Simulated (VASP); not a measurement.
# What goes wrong when the gap of BiPbIO2 is computed with a bad input, part 2 of 2

Some runs for the gap of BiPbIO2 get a fault in the input on purpose. Which of them show, and how? The starting structure is a computed structure from the Materials Project. The atoms were first relaxed with LDA in that cell, in a run that isn't shown, and the relaxed structure is the one below.

VASP 6.6.1.

Results so far: reference 1.556 eV; one electron missing no gap to read.

## Step 5: Bands with a fixed density without a density file

Level of this step: LDA; plane waves and PAW (Bi_d, Pb_d, I, O) (VASP).

A slip made on purpose: a fixed density without a density file. Against step 2 the input has ICHARG = 11 (also changed: NELM).

Contents of INCAR:

```
SYSTEM = BiPbIO2
PREC = Accurate
ENCUT = 460
EDIFF = 1E-06
NELM = 60
ISMEAR = 0
SIGMA = 0.03
LREAL = .FALSE.
ALGO = Normal
GGA = CA
NBANDS = 39
LORBIT = 11
LWAVE = .FALSE.
LCHARG = .FALSE.
KPAR = 16
LASPH = .TRUE.
ICHARG = 11
```

Contents of POSCAR:

```
BiPbIO2
1.0
   -4.0734620000      0.0000000000      0.0000000000
    0.0000000000      4.0734620000      0.0000000000
    2.0367310000     -2.0367310000     -6.9416400000
Bi Pb I O
1 1 1 2
Direct
    0.6662482768      0.6662482768      0.3324965536
    0.3343499542      0.3343499542      0.6686999084
    0.0138218434      0.0138218434      0.0276436868
    0.2427904628      0.7427904628      0.4855809256
    0.7427904628      0.2427904628      0.4855809256
```

Contents of KPOINTS:

```
Automatic mesh
0
Gamma
6 6 6
0 0 0
```

Contents of KPOINTS_OPT:

```
Line mode
8
Line-mode
Reciprocal
  0.00000000   0.00000000   0.00000000 GAMMA
  0.50000000   0.50000000  -0.50000000 X

  0.50000000   0.50000000  -0.50000000 X
  0.54304405   0.45695595  -0.50000000 Y

  0.54304405   0.45695595  -0.50000000 Y
  0.54304405   0.00000000  -0.27152203 S

  0.54304405   0.00000000  -0.27152203 S
  0.00000000   0.00000000   0.00000000 GAMMA

  0.00000000   0.00000000   0.00000000 GAMMA
  0.00000000   0.00000000   0.50000000 Z

  0.00000000   0.00000000   0.50000000 Z
  0.45695595   0.00000000   0.27152203 S1

  0.45695595   0.00000000   0.27152203 S1
  0.50000000   0.00000000   0.00000000 N

  0.50000000   0.00000000   0.00000000 N
  0.50000000   0.50000000  -0.25000000 P

  0.50000000   0.50000000  -0.25000000 P
  0.45695595   0.45695595   0.04304405 Y1

  0.45695595   0.45695595   0.04304405 Y1
  0.00000000   0.00000000   0.50000000 Z

  0.50000000   0.50000000  -0.50000000 X
  0.50000000   0.50000000  -0.25000000 P
```

The projector-augmented-wave data sets are Bi_d, Pb_d, I and O (LDA family, release 64).

On the command line:

```sh
$ mpirun -np 16 vasp_std
```

What it wrote:

```text
 LDA part: xc-table for (Slater(with rela. corr.)+CA(PZ))
 , standard interpolation
 POSCAR, INCAR and KPOINTS ok, starting setup
 FFT: planning ... GRIDC
 FFT: planning ... GRID_SOFT
 FFT: planning ... GRID
 WAVECAR not read
 WARNING: CHGCAR is incomplete
 -----------------------------------------------------------------------------
|                                                                             |
|     EEEEEEE  RRRRRR   RRRRRR   OOOOOOO  RRRRRR      ###     ###     ###     |
|     E        R     R  R     R  O     O  R     R     ###     ###     ###     |
|     E        R     R  R     R  O     O  R     R     ###     ###     ###     |
|     EEEEE    RRRRRR   RRRRRR   O     O  RRRRRR       #       #       #      |
|     E        R   R    R   R    O     O  R   R                               |
|     E        R    R   R    R   O     O  R    R      ###     ###     ###     |
[...]
|                                                                             |
 -----------------------------------------------------------------------------

1
1
1
1
1
1
1
1
1
1
1
1
1
1
1
1

[... 2 parts as in an earlier step ...]
```

Run time: 8.4 s. Hardware: 16 MPI ranks of AMD EPYC 7R43, shared host.

VASP stopped with this message: “ERROR: charge density could not be read from file CHGCAR for ICHARG>10”.

## Step 6: Bands with no empty bands

A slip made on purpose: no empty bands. Against step 2 the input has NBANDS = 24 and no band path (also changed: NELM).

INCAR, as its differences from that of step 5:

```diff
@@ -10,3 +10,3 @@
 GGA = CA
-NBANDS = 39
+NBANDS = 24
 LORBIT = 11
@@ -16,2 +16 @@
 LASPH = .TRUE.
-ICHARG = 11
```

POSCAR is that of step 5.

KPOINTS is that of step 5.

On the command line:

```sh
$ mpirun -np 16 vasp_std
```

What it wrote:

```text
[... set-up lines as in an earlier step ...]
 entering main loop
       N       E                     dE             d eps       ncg     rms          rms(c)
DAV:   1     0.530651865461E+03    0.53065E+03   -0.22361E+04  1440   0.199E+03
DAV:   2     0.476413712029E+02   -0.48301E+03   -0.48301E+03  1552   0.530E+02
DAV:   3    -0.278831503430E+02   -0.75525E+02   -0.75525E+02  1968   0.204E+02
DAV:   4    -0.319219567695E+02   -0.40388E+01   -0.40388E+01  1632   0.499E+01
[...]
DAV:  15    -0.277868115425E+02   -0.23501E-05   -0.45844E-05  2240   0.404E-02    0.147E-02
DAV:  16    -0.277868094966E+02    0.20459E-05   -0.19555E-05  1832   0.366E-02    0.411E-03
DAV:  17    -0.277868096930E+02   -0.19639E-06   -0.24179E-06  1008   0.977E-03
 -----------------------------------------------------------------------------
|                                                                             |
|           W    W    AA    RRRRR   N    N  II  N    N   GGGG   !!!           |
|           W    W   A  A   R    R  NN   N  II  NN   N  G    G  !!!           |
|           W    W  A    A  R    R  N N  N  II  N N  N  G       !!!           |
|           W WW W  AAAAAA  RRRRR   N  N N  II  N  N N  G  GGG   !            |
|           WW  WW  A    A  R   R   N   NN  II  N   NN  G    G                |
|           W    W  A    A  R    R  N    N  II  N    N   GGGG   !!!           |
|                                                                             |
|     Your highest band is occupied at some k-points! Unless you are          |
|     performing a calculation for an insulator or semiconductor, without     |
|     unoccupied bands, you have included TOO FEW BANDS!! Please increase     |
|     the parameter NBANDS in file INCAR to ensure that the highest band      |
|     is unoccupied at all k-points. It is always recommended to include      |
|     a few unoccupied bands to accelerate the convergence of                 |
|     molecular-dynamics runs (even for insulators or semiconductors),        |
|     since the presence of unoccupied bands improves wavefunction            |
|     prediction and helps to suppress 'band-crossings'.                      |
|                                                                             |
 -----------------------------------------------------------------------------

   1 F= -.27786810E+02 E0= -.27786810E+02  d E =-.786181E-13
```

Elapsed: 13 s, on 16 MPI ranks; peak memory 3.5 GiB; 3 min of CPU time.

Parts of OUTCAR (step 6):

```text
  Total       -3.4230843     -3.4230843     -2.1579660      0.0000000      0.0000000      0.0000000
  in kB      -47.6144482    -47.6144482    -30.0168944      0.0000000      0.0000000      0.0000000
  external PRESSURE =     -41.7485969 kB  Pullay stress =       0.0000000 kB

 POSITION                                       TOTAL-FORCE (eV/Angst)
 -----------------------------------------------------------------------------------
     -2.03673      2.03673     -2.30807         0.000000      0.000000     -0.000031
      0.00000      0.00000     -4.64187         0.000000     -0.000000      0.000696
     -0.00000      0.00000     -0.19189         0.000000     -0.000000     -0.001172
     -0.00000      2.03673     -3.37073        -0.000000      0.000000      0.000253
     -2.03673      0.00000     -3.37073        -0.000000      0.000000      0.000253
 -----------------------------------------------------------------------------------
    total drift:                                0.000039     -0.000039     -0.000220

  FREE ENERGIE OF THE ION-ELECTRON SYSTEM (eV)
  ---------------------------------------------------
  free  energy   TOTEN  =       -27.7868096930 eV

  energy  without entropy=      -27.7868096930  energy(sigma->0) =      -27.78680969

[... 1 part as in an earlier step ...]

[... 2 further parts left out ...]
[key lines of the parts left out:]
E-fermi :   4.6349
```

The run converges, yet it holds no empty band, so no gap can be read from it.

## Step 7: The runs compared

```
                                        run            ended  gap (eV)  core minutes
                                  reference        converged     1.556           6.4
                       one electron missing        converged      none          8.27
a hybrid's name typed into the meta-GGA tag  stopped by VASP         -          2.08
     a fixed density without a density file  stopped by VASP         -          2.24
                             no empty bands        converged         -          3.57
```

Core minutes are wall time times ranks of the run shown, on a shared host.

## Step 8: What came out

| Quantity | Value |
| --- | --- |
| reference gap | 1.556 eV |
| gap with one electron missing | none to read from the occupations |
| run with a hybrid's name typed into the meta-GGA tag | stopped by VASP |
| run with a fixed density without a density file | stopped by VASP |
| run with no empty bands | converged |

What this shows: VASP stopped by itself in the runs with a hybrid's name typed into the meta-GGA tag and a fixed density without a density file. The run without empty bands converged, and still can't show a gap. Finished, but with signs in the output that stand out against the reference: one electron missing, with no gap to read, since by its occupations the run counts as a metal (its levels may still leave one) (signs: a warning on the charge density, a stress of up to 22.0 GPa and forces of up to 0.40 eV/Å). Further runs on this material are not shown.

[Lines on the potential files, build, host, timing and source positions are cut from VASP's logs without a mark.]

[Logs are printed without paths, hosts, clocks, repeated set-up lines and the standing remarks that a program may print on its own settings, such as how far it seeks lower states.]

[Hosts, paths, dates, database ids (printed as entryN), source tags and the programs' standing remarks are cut or masked in the printed files.]
